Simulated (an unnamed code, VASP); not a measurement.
# SrFe2As2 in two plane-wave programs, part 2 of 3

One calculation is typed for both programs; each brings its own data sets and cutoff. How far apart do they land?

VASP 6.6.1 and the unnamed code.

So far. Step 2 (VASP: single point, PBE): The run ends at a pressure of -0.94 GPa, with forces up to 0.74 eV/Å.

## 3. The unnamed code: single point, PBE

Level of this step: the unnamed code beside VASP: Kohn-Sham DFT, plane waves, PBE (unnamed code).

The unnamed code runs on its default PAW (the set named soft_2) files.

The same cell, functional, mesh and smearing now go to the unnamed code, which takes its cutoff from its data sets.

input.yaml

```yaml
crystal:
  lattice:
    - [0.0, 2.78915, 6.14825]
    - [2.75875, 0.0, 6.14825]
    - [2.75875, 2.78915, 0.0]
  atoms:
    - { symbol: Sr, position: [0.0, 0.0, 0.0] }
    - { symbol: As, position: [0.6388, 0.6388, 0.3612] }
    - { symbol: As, position: [0.3612, 0.3612, 0.6388] }
    - { symbol: Fe, position: [0.25, 0.25, 0.25], spin: 3.6 }
    - { symbol: Fe, position: [0.75, 0.75, 0.75], spin: -3.6 }
hamiltonian:
  xc: pbe
  pseudopotentials: { kind: paw }
magnetization:
  spin_polarized: true
kpoints:
  mp_grid: { grid: [8, 8, 8] }
scf:
  occupations: { method: methfessel_paxton, width: 0.15 }
  n_extra_bands: 10
output:
  forces: true
  stress: true
  eigenvalues: true
```

Command:

```sh
$ dft run input.yaml --threads 2 --pin off --max-ram 4608MiB --backend cpu --events-out ev --progress --plain --runs-dir out
```

Numbers of over 12 decimals in the logs are rounded to 6 here.

Log:

```text
scf.n_extra_bands = 10 over 36 filled bands (N_el = 72.0): the run solves 46 bands
Engine: dft, aarch64-unknown-linux-gnu
Pseudopotentials: kind: paw
Pseudopotential: Sr, paw, valence charge 10, recommended cutoff 420 eV (normal), Sr.paw
Pseudopotential: As, paw, valence charge 15, recommended cutoff 420 eV (normal), As.paw
Pseudopotential: Fe, paw, valence charge 16, recommended cutoff 420 eV (normal), Fe.paw
Functional definition: PBE
  parameter kappa = 0.804
  parameter beta = 0.066725
  exchange = pbe_x(kappa = kappa, mu = beta*pi^2/3)
  correlation = pbe_c(beta = beta)
Crystal: 5 atoms, lattice volume = 94.616 Å³
Basis set: ecut = 420 eV, 1889 PW (Γ), exchange–correlation on 96×96×54 points (8 copies of the dense FFT grid, shifted against one another)
Bands: 46, of which v1, the nominal top of the filled ones, is band 36 counted from 1 (35 counted from 0)
Symmetry: 4 space group operations
Space group: F222 (ITA 22), of the structure as read, at distance tolerance 4.6e-5 Å
Magnetic group: BNS 69.525 (UNI 623), of the structure as read, at distance tolerance 4.6e-5 Å
k-points: 95 of 512 (time reversal used)
Non-local potential: Sr, projectors of the file, l = 0: 3, l = 1: 2, l = 2: 2
Non-local potential: As, projectors of the file, l = 0: 2, l = 1: 2, l = 2: 3, l = 3: 1
Non-local potential: Fe, projectors of the file, l = 0: 3, l = 1: 2, l = 2: 3, l = 3: 1
PAW form: soft (Blöchl's): semilocal exchange-correlation on the pseudo side does not see the compensation charge
PAW one-centre angular grid: Sr, 110 points (default); XC on 64 Gauss nodes
PAW one-centre angular grid: As, 590 points (default); XC on 64 Gauss nodes
PAW one-centre angular grid: Fe, 590 points (default); XC on 64 Gauss nodes
Initial density: superposition of atomic densities (chi_scale 0.1, normalization cell, long waves kept (reshape's long-wave potential 0.03 eV rms))
Starting moments: Σ|m| = 7.2 μB on 2 of 5 sites
Starting magnetic order: antiferromagnet; an inversion exchanges its spin sublattices: spin-degenerate at every k-point
Initial wavefunctions: pseudopotential atomic-orbital guess
Functional: x = pbe(κ = 0.804, μ = 0.219515), c = pbe(β = 0.066725)
iter 1 solved again at ethr=2.83e-3 eV; its pass at ethr=3.10e-3 eV (dr2=2.04e0 eV) is discarded
SCF iter   1: F=—  HF=-22219.176091 eV  |F-HF|=—  |Δ(HF+E_count)|=         —  Δρ=5.28e-2 (↑5.28e-2 ↓5.28e-2)  dr2=2.23e0  dr2_m=2.06e0  M=-0.000 μB ∫|m|=5.267 μB  β_m=0.30  ethr=2.83e-3  ⟨swp⟩=1.0  Hψ=48171  notcnv=0
Mixer restart at iter 1: flushing history
preconditioner: auto → Kerker (q_TF=auto, 2.607 Å⁻¹)  [metal: Δε(μ)=0.005 eV  Ē_g=9.278 eV  σ=0.150 eV  W_gap=0.02  n_scr=32 (ndim 8)  ℏωp=22.3 eV  f_vac=0.000  D(μ)=7.49/eV (n_scr^D=78)]
spin=Collinear: Kerker preconditioning applied to the charge; magnetization (m = ρ↑ − ρ↓) channel mixes plain (no charge-response kernel on spin).
SCF iter   2: F=—  HF=-22219.117327 eV  |F-HF|=—  |Δ(HF+E_count)|=   5.88e-2  Δρ=4.42e-2 (↑4.42e-2 ↓4.42e-2)  dr2=1.15e0  dr2_m=1.50e0  M=0.000 μB ∫|m|=5.014 μB  β_m=0.65  ethr=2.83e-3  ⟨swp⟩=2.2  Hψ=10639  notcnv=0  defer=4
SCF iter   3: F=—  HF=-22220.382863 eV  |F-HF|=—  |Δ(HF+E_count)|=    1.27e0  Δρ=2.84e-2 (↑2.84e-2 ↓2.84e-2)  dr2=4.11e-1  dr2_m=5.42e-1  M=-0.000 μB ∫|m|=4.040 μB  β_m=0.77  ethr=1.59e-3  ⟨swp⟩=3.1  Hψ=18991  notcnv=0  defer=74
SCF iter   4: F=—  HF=-22220.171730 eV  |F-HF|=—  |Δ(HF+E_count)|=   2.11e-1  Δρ=1.10e-2 (↑1.10e-2 ↓1.10e-2)  dr2=6.47e-1  dr2_m=3.59e-3  M=-0.000 μB ∫|m|=3.710 μB  β_m=0.73  ethr=5.70e-4  ⟨swp⟩=2.9  Hψ=18753  notcnv=0  defer=654
SCF iter   5: F=—  HF=-22220.064572 eV  |F-HF|=—  |Δ(HF+E_count)|=   1.07e-1  Δρ=4.51e-3 (↑4.50e-3 ↓4.51e-3)  dr2=4.36e-2  dr2_m=1.06e-2  M=-0.000 μB ∫|m|=3.760 μB  β_m=0.60  ethr=5.70e-4  ⟨swp⟩=3.0  Hψ=16484  notcnv=0  defer=654
SCF iter   6: F=—  HF=-22220.067971 eV  |F-HF|=—  |Δ(HF+E_count)|=   3.40e-3  Δρ=3.70e-3 (↑3.70e-3 ↓3.70e-3)  dr2=2.62e-2  dr2_m=5.76e-3  M=-0.000 μB ∫|m|=3.833 μB  β_m=0.80  ethr=6.05e-5  ⟨swp⟩=2.0  Hψ=13271  notcnv=0  defer=652
SCF iter   7: F=—  HF=-22220.073175 eV  |F-HF|=—  |Δ(HF+E_count)|=   5.20e-3  Δρ=9.42e-4 (↑9.39e-4 ↓9.42e-4)  dr2=6.26e-3  dr2_m=4.00e-5  M=0.000 μB ∫|m|=3.949 μB  β_m=0.83  ethr=3.64e-5  ⟨swp⟩=2.0  Hψ=12181  notcnv=0  defer=664
SCF iter   8: F=—  HF=-22220.073112 eV  |F-HF|=—  |Δ(HF+E_count)|=   6.26e-5  Δρ=8.26e-4 (↑8.26e-4 ↓8.23e-4)  dr2=3.79e-3  dr2_m=8.07e-6  M=-0.000 μB ∫|m|=3.963 μB  β_m=0.92  ethr=8.69e-6  ⟨swp⟩=1.0  Hψ=8756  notcnv=0  defer=664
[...]
iteration 11: the input's own smearing fills from here on; a Gaussian of 0.15 eV has filled iterations ahead of it
SCF iter  12: F=—  HF=-22220.045168 eV  |F-HF|=—  |Δ(HF+E_count)|=   2.53e-4  S|Δr|=    0.00e0  Δρ=1.43e-3 (↑7.43e-4 ↓1.43e-3)  dr2=4.16e-3  dr2_m=1.35e-4  M=0.012 μB ∫|m|=3.987 μB  β_m=0.31  ethr=1.70e-7  ⟨swp⟩=2.1  Hψ=15110  notcnv=0  defer=656  recentre
SCF iter  13: F=—  HF=-22220.044951 eV  |F-HF|=—  |Δ(HF+E_count)|=   2.18e-4  S|Δr|=    0.00e0  Δρ=1.04e-3 (↑7.46e-4 ↓1.04e-3)  dr2=3.01e-3  dr2_m=1.54e-4  M=-0.014 μB ∫|m|=3.978 μB  β_m=0.29  ethr=1.70e-7  ⟨swp⟩=2.1  Hψ=15121  notcnv=0  defer=656
SCF iter  14: F=—  HF=-22220.044877 eV  |F-HF|=—  |Δ(HF+E_count)|=   7.36e-5  S|Δr|=    0.00e0  Δρ=3.68e-4 (↑3.68e-4 ↓2.71e-4)  dr2=4.21e-4  dr2_m=2.57e-5  M=0.005 μB ∫|m|=3.980 μB  β_m=0.08  ethr=1.70e-7  ⟨swp⟩=2.0  Hψ=12073  notcnv=0  defer=656
SCF iter  15: F=—  HF=-22220.044872 eV  |F-HF|=—  |Δ(HF+E_count)|=   5.08e-6  S|Δr|=    0.00e0  Δρ=1.45e-4 (↑1.42e-4 ↓1.45e-4)  dr2=7.49e-5  dr2_m=8.71e-6  M=0.001 μB ∫|m|=3.981 μB  β_m=0.19  ethr=1.70e-7  ⟨swp⟩=1.4  Hψ=8438  notcnv=0  defer=656
SCF iter  16: F=—  HF=-22220.044882 eV  |F-HF|=—  |Δ(HF+E_count)|=   9.77e-6  S|Δr|=    0.00e0  Δρ=8.12e-5 (↑7.82e-5 ↓8.12e-5)  dr2=1.55e-5  dr2_m=2.89e-6  M=0.000 μB ∫|m|=3.982 μB  β_m=0.49  ethr=1.04e-7  ⟨swp⟩=2.0  Hψ=10037  notcnv=0  defer=656
SCF iter  17: F=—  HF=-22220.044887 eV  |F-HF|=—  |Δ(HF+E_count)|=   5.59e-6  S|Δr|=    0.00e0  Δρ=3.37e-5 (↑3.37e-5 ↓1.91e-5)  dr2=8.65e-7  dr2_m=4.18e-7  M=-0.000 μB ∫|m|=3.984 μB  β_m=0.68  ethr=2.15e-8  ⟨swp⟩=2.1  Hψ=13783  notcnv=0  defer=656
SCF iter  18: F=—  HF=-22220.044888 eV  |F-HF|=—  |Δ(HF+E_count)|=   3.90e-7  S|Δr|=    0.00e0  Δρ=1.76e-5 (↑1.73e-5 ↓1.76e-5)  dr2=8.43e-7  dr2_m=5.68e-8  M=-0.000 μB ∫|m|=3.984 μB  β_m=0.84  ethr=1.20e-9  ⟨swp⟩=2.0  Hψ=10465  notcnv=0  defer=656
SCF iter  19: F=—  HF=-22220.044888 eV  |F-HF|=—  |Δ(HF+E_count)|=   1.36e-8  S|Δr|=    0.00e0  Δρ=9.04e-6 (↑9.04e-6 ↓7.58e-6)  dr2=1.47e-7  dr2_m=2.84e-8  M=-0.000 μB ∫|m|=3.985 μB  β_m=0.92  ethr=1.17e-9  ⟨swp⟩=2.0  Hψ=9575  notcnv=0  defer=656
SCF iter  20: F=—  HF=-22220.044888 eV  |F-HF|=—  |Δ(HF+E_count)|=   1.22e-8  S|Δr|=    0.00e0  Δρ=6.68e-6 (↑5.58e-6 ↓6.68e-6)  dr2=1.07e-7  dr2_m=1.20e-8  M=0.000 μB ∫|m|=3.985 μB  β_m=0.96  ethr=1.39e-10  ⟨swp⟩=10.3  Hψ=33750  notcnv=0
SCF iter  21: F=-22220.044888 eV  HF=-22220.044888 eV  |F-HF|=6.25e-9  |Δ(HF+E_count)|=   5.75e-9  S|Δr|=    0.00e0  Δρ=9.71e-7 (↑8.20e-7 ↓9.71e-7)  dr2=3.50e-9  dr2_m=6.34e-11  M=-0.000 μB ∫|m|=3.985 μB  ethr=1.39e-10  ⟨swp⟩=4.0  Hψ=25138  notcnv=0
SCF 1 converged in 21 iterations: F = -22220.044888 eV  dr2 = 3.50e-9
  greatest PAW one-centre occupation: 1.002 electrons in one spin orbital (limit 2), on the Fe atom at site 4 (counted from 0), in its partial waves of l = 1
this state was not tested for a lower state beside it, because cold or Methfessel-Paxton smearing, or corrected tetrahedra, fill the levels in a way that the test cannot read (fill_not_monotonic; see scf.lower_state_search)
SCF converged after 21 iterations
Magnetization: -0.0000 μB (36.0000 up, 36.0000 down)
Absolute magnetization: 3.9887 μB (∫|ρ↑−ρ↓|, with the PAW one-centre terms)
Spin contamination: 1.4291 ħ² per cell (⟨S²⟩ above its minimum at these occupations)
Per-site moments (μB) at R_I (Å): [(1.763742662143698e-8, 1.338161), (1.0651885918292814e-7, 0.986317), (1.0651885906056461e-7, 0.986317), (1.761934, 0.986317), (-1.761941, 0.986317)]
Free energy (F): -22220.044888 eV
Harris-Foulkes:  -22220.044888 eV  (|F-HF|=6.25e-9)
Internal energy: -22220.049961 eV  (E = F + TS)
E sigma→0 (E₀):  -22220.046156 eV
Entropy (-TS):   0.005074 eV (1.015 meV/atom)
Fermi energy:    12.614215 eV
Step filling:    the computed levels leave a gap of 0.0020 eV = 0.0 smearing widths at the electron count; against every level under it full and every level over it empty, smearing changes F+E_penalty+E_count by +2.793 meV and its σ→0 estimate by +1.525 meV
--- Per-component energies (eV) ---
  E_band       = -1063.871795
  E_kinetic    = 1157.599085
  E_local      = -10932.370277  (includes V_loc(G=0)·N_el)
  E_nonlocal   = -698.065414
  E_hartree    = 5107.532178
  E_xc         = -568.622073
  E_vxc        = -625.821126  (∫ρ·V_xc dr)
  E_paw        = -9101.165176  (= ΣΔE_a)
  E_vpaw       = -180.278883  (= ΣTr[D̂ρ^β])
  E_aug_tail   = 0.001677  (compensation charges beyond the density's cutoff)
  E_ewald      = -7184.959961
  E_smearing   = 0.005074  (= −TS)
  E_closure    = 0.000000  (closes the sum)
  Σ components = -22220.044888   (vs F -22220.044888, Δ=0.00e0)
--- Forces (eV/Å), atoms counted from 1 ---
  atom   1  Sr     0.00000000     0.00000000     0.00000000
  atom   2  As     0.00000000     0.00000000     0.74081051
  atom   3  As     0.00000000     0.00000000    -0.74081051
  atom   4  Fe     0.00000000     0.00000000     0.00000000
  atom   5  Fe     0.00000000     0.00000000     0.00000000
  max |Σ_I F_I| component: 0.00e0 eV/Å
--- Stress (GPa, compression-positive) ---
        0.175265       0.000000       0.000000
        0.000000      -0.905215       0.000000
        0.000000       0.000000      -2.304873
  P = ⅓ Tr σ = -1.0116 GPa (-10.116 kbar)
--- Band table (eV; the first three rows and the last of 190) ---
  k-point 0 ↑: bands = [... 32 lower, 12.2589, 12.4124, 12.4166, 12.4252, 13.3116, 13.3363, 14.8531, 14.8729, ... 6 higher]
  k-point 1 ↑: bands = [... 32 lower, 12.0108, 12.2675, 12.3228, 12.4730, 13.2520, 13.3750, 14.5450, 14.6438, ... 6 higher]
  k-point 2 ↑: bands = [... 32 lower, 11.5835, 12.0654, 12.0832, 12.4893, 13.0051, 13.5617, 14.2939, 14.6505, ... 6 higher]
  k-point 94 ↓: bands = [... 32 lower, 11.5314, 12.5309, 12.5334, 12.5829, 12.7512, 13.3129, 14.1010, 14.8878, ... 6 higher]
```

Wall time 2.9 min (2 threads of Arm Neoverse N1, shared host); peak memory 0.83 GiB.

The column dr2 measures how far the density is from self-consistency, as an energy; F and HF (Harris–Foulkes) agree once it is small.

The run ends at a pressure of -1.01 GPa, with forces up to 0.74 eV/Å.

## 4. Differences

Known differences besides the PAW data sets themselves: the data sets hold 72 valence electrons in the unnamed code (default PAW (the set named soft_2) files) and 36 in VASP; the cutoff is 420 eV in the unnamed code and 400 eV in VASP; site moments are counted in spheres of each program's own size. Total energies have different zeros and are not compared.

The two programs side by side:

```
          quantity  unnamed  VASP  difference
    pressure (GPa)   -1.01  -0.94       -0.07
moment on Fe4 (μB)    1.76   1.80       -0.04
moment on Fe5 (μB)   -1.76  -1.80       +0.04
```

Forces (eV/Å; atoms numbered as in POSCAR):

```
atom       unnamed x, y, z          VASP x, y, z
 Sr1   0.000, 0.000, 0.000   0.000, 0.000, 0.000
 As2   0.000, 0.000, 0.741   0.000, 0.000, 0.743
 As3  0.000, 0.000, -0.741  0.000, 0.000, -0.743
 Fe4   0.000, 0.000, 0.000   0.000, 0.000, 0.000
 Fe5   0.000, 0.000, 0.000   0.000, 0.000, 0.000
```

The forces differ by 0.7 meV/Å r.m.s., which is 0.3 % of the r.m.s. force of 0.27 eV/Å (both taken over all components). The unnamed code's pressure holds a Pulay correction of 0.03 GPa; VASP's holds none.

## 5. The unnamed code: single point, PBEsol

A single point gives forces, pressure and levels at one fixed geometry, so differences don't come from the geometry; what else differs is listed under the comparison.

Changes to input.yaml since step 3:

```diff
@@ -10,5 +10,5 @@
     - { symbol: Fe, position: [0.25, 0.25, 0.25], spin: 3.6 }
-    - { symbol: Fe, position: [0.75, 0.75, 0.75], spin: -3.6 }
+    - { symbol: Fe, position: [0.75, 0.75, 0.75], spin: 3.6 }
 hamiltonian:
-  xc: pbe
+  xc: pbesol
   pseudopotentials: { kind: paw }
```

Log:

```text
[...]
k-point 1 ↑: bands = [... 32 lower, 11.8650, 12.1098, 12.1706, 12.3234, 13.0502, 13.1909, 14.3463, 14.4787, ... 6 higher]
  k-point 2 ↑: bands = [... 32 lower, 11.4533, 11.9090, 11.9291, 12.3258, 12.8077, 13.3842, 14.1248, 14.4895, ... 6 higher]
  k-point 94 ↓: bands = [... 32 lower, 11.3750, 12.3830, 12.3857, 12.4293, 12.5811, 13.1252, 13.9109, 14.7279, ... 6 higher]
[key lines of the parts left out:]
SCF converged after 11 iterations
Magnetization: 0.0000 μB (36.0000 up, 36.0000 down)
Free energy (F): -22018.625358 eV
Fermi energy:    12.441668 eV
P = ⅓ Tr σ = -5.6688 GPa (-56.688 kbar)
```

Run time: 13 min. Hardware: 2 threads; peak memory 2.6 GiB; 26 min of CPU time.

The run ends at a pressure of -5.67 GPa, with forces up to 1.1 eV/Å.

## 6. VASP: single point, PBEsol

The same cell, functional, mesh and smearing now go to VASP, with its own data sets and cutoff.

INCAR

```
SYSTEM = SrFe2As2
PREC = Accurate
ENCUT = 400
EDIFF = 1E-07
NELM = 200
ISMEAR = 1
SIGMA = 0.15
LREAL = .FALSE.
ALGO = Normal
GGA = PS
NBANDS = 31
ISPIN = 2
MAGMOM = 0 0 0 3.6 3.6
LASPH = .TRUE.
LMAXMIX = 4
LORBIT = 11
LWAVE = .FALSE.
LCHARG = .FALSE.
KPAR = 8
```

POSCAR

```
SrFe2As2
1.0
    0.0000000000      2.7891500000      6.1482500000
    2.7587500000      0.0000000000      6.1482500000
    2.7587500000      2.7891500000      0.0000000000
Sr As Fe
1 2 2
Direct
    0.0000000000      0.0000000000      0.0000000000
    0.6388000000      0.6388000000      0.3612000000
    0.3612000000      0.3612000000      0.6388000000
    0.2500000000      0.2500000000      0.2500000000
    0.7500000000      0.7500000000      0.7500000000
```

KPOINTS

```
Automatic mesh
0
Gamma
8 8 8
0 0 0
```

Potentials, in the order of the species: Sr_sv, As and Fe (PBE family, release 64).

Command:

```sh
$ mpirun -np 8 vasp_std
```

Log:

```text
[banner, memory and clock lines left out]
running    8 mpi-ranks, on    1 nodes
[...]
[... a notice as in an earlier step ...]

|                                                                             |
|               ----> ADVICE to this user running VASP <----                  |
|                                                                             |
|     You enforced a specific xc type in the INCAR file but a different       |
|     [... a line on the potential file left out ...]
|     I HOPE YOU KNOW WHAT YOU ARE DOING!                                     |
|                                                                             |

 LDA part: xc-table for (Slater+PW92), standard interpolation
 POSCAR, INCAR and KPOINTS ok, starting setup
[...]
entering main loop
       N       E                     dE             d eps       ncg     rms          rms(c)
DAV:   1     0.225831383034E+03    0.22583E+03   -0.12623E+04 11780   0.941E+02
DAV:   2    -0.185864756678E+02   -0.24442E+03   -0.22838E+03 11955   0.255E+02
DAV:   3    -0.353002681591E+02   -0.16714E+02   -0.16096E+02 14965   0.750E+01
DAV:   4    -0.360410903106E+02   -0.74082E+00   -0.73429E+00 19261   0.143E+01
[...]
DAV:  18    -0.324883327345E+02   -0.14352E-06   -0.32602E-06 17240   0.130E-02    0.954E-03
DAV:  19    -0.324883327098E+02    0.24656E-07   -0.14679E-06 17437   0.114E-02    0.384E-03
DAV:  20    -0.324883327619E+02   -0.52071E-07   -0.30706E-07 13209   0.518E-03
   1 F= -.32488333E+02 E0= -.32488873E+02  d E =0.162014E-02  mag=     1.0731
```

From OUTCAR (step 6):

```text
  Total       -4.8993765     -5.3785872     -5.5124308     -0.0000000      0.0000000      0.0000000
  in kB      -82.9632332    -91.0779116    -93.3443434     -0.0000000      0.0000000      0.0000000
  external PRESSURE =     -89.1284961 kB  Pullay stress =       0.0000000 kB

 POSITION                                       TOTAL-FORCE (eV/Angst)
 -----------------------------------------------------------------------------------
      0.00000      0.00000      0.00000        -0.000000      0.000000      0.000000
      2.75875      2.78915      7.85500        -0.000000      0.000000      1.461300
      2.75875      2.78915      4.44150        -0.000000      0.000000     -1.461300
      1.37938      1.39457      3.07412         0.000000     -0.000000      0.000000
      4.13813      4.18372      9.22237        -0.000000      0.000000     -0.000000
 -----------------------------------------------------------------------------------
    total drift:                                0.000000     -0.000000      0.000000

  FREE ENERGIE OF THE ION-ELECTRON SYSTEM (eV)
  ---------------------------------------------------
  free  energy   TOTEN  =       -32.4883327619 eV

  energy  without entropy=      -32.4899529003  energy(sigma->0) =      -32.48887281

 magnetization (x)
# of ion       s       p       d       tot
------------------------------------------
    1        0.001   0.001   0.000   0.002
    2       -0.001  -0.037   0.002  -0.036
    3       -0.001  -0.037   0.002  -0.036
    4        0.004   0.004   0.566   0.575
    5        0.004   0.004   0.566   0.575
--------------------------------------------------
tot          0.007  -0.065   1.136   1.079

[... 1 part as in an earlier step ...]

[... 2 further parts left out ...]
[key lines of the parts left out:]
E-fermi :   4.8693
```

The run ends at a pressure of -8.91 GPa, with forces up to 1.5 eV/Å.

## 7. Side by side

What differs besides the data sets and the points named for the pairs above, as far as they apply: the unnamed code makes its cores anew for this functional, VASP keeps those of its PBE data sets. Total energies have different zeros and are not compared.

Both answers:

```
          quantity  unnamed  VASP  difference
    pressure (GPa)   -5.67  -8.91       +3.24
 total moment (μB)    0.00   1.07       -1.07
moment on Fe4 (μB)   -1.70   0.57       -2.27
moment on Fe5 (μB)    1.70   0.57       +1.12
```

Forces (eV/Å; atoms numbered as in POSCAR):

```
atom       unnamed x, y, z          VASP x, y, z
 Sr1   0.000, 0.000, 0.000   0.000, 0.000, 0.000
 As2   0.000, 0.000, 1.066   0.000, 0.000, 1.461
 As3  0.000, 0.000, -1.066  0.000, 0.000, -1.461
 Fe4   0.000, 0.000, 0.000   0.000, 0.000, 0.000
 Fe5   0.000, 0.000, 0.000   0.000, 0.000, 0.000
```

The forces differ by 144 meV/Å r.m.s., which is 27.0 % of the r.m.s. force of 0.53 eV/Å (both taken over all components). By their total or site moments the two runs ended in different magnetic states: unnamed code, which by default looks for lower states, left the typed order, and VASP kept to its start; the other differences may follow from that, so they don't measure the programs' precision.

[end of part 2 of 3]

[Lines on the potential files, build, host, timing and source positions are cut from VASP's logs without a mark.]

[Logs are printed without paths, hosts, clocks, repeated set-up lines and the standing remarks that a program may print on its own settings, such as how far it seeks lower states.]

[Hosts, paths, dates, database ids (printed as entryN), source tags and the programs' standing remarks are cut or masked in the printed files.]
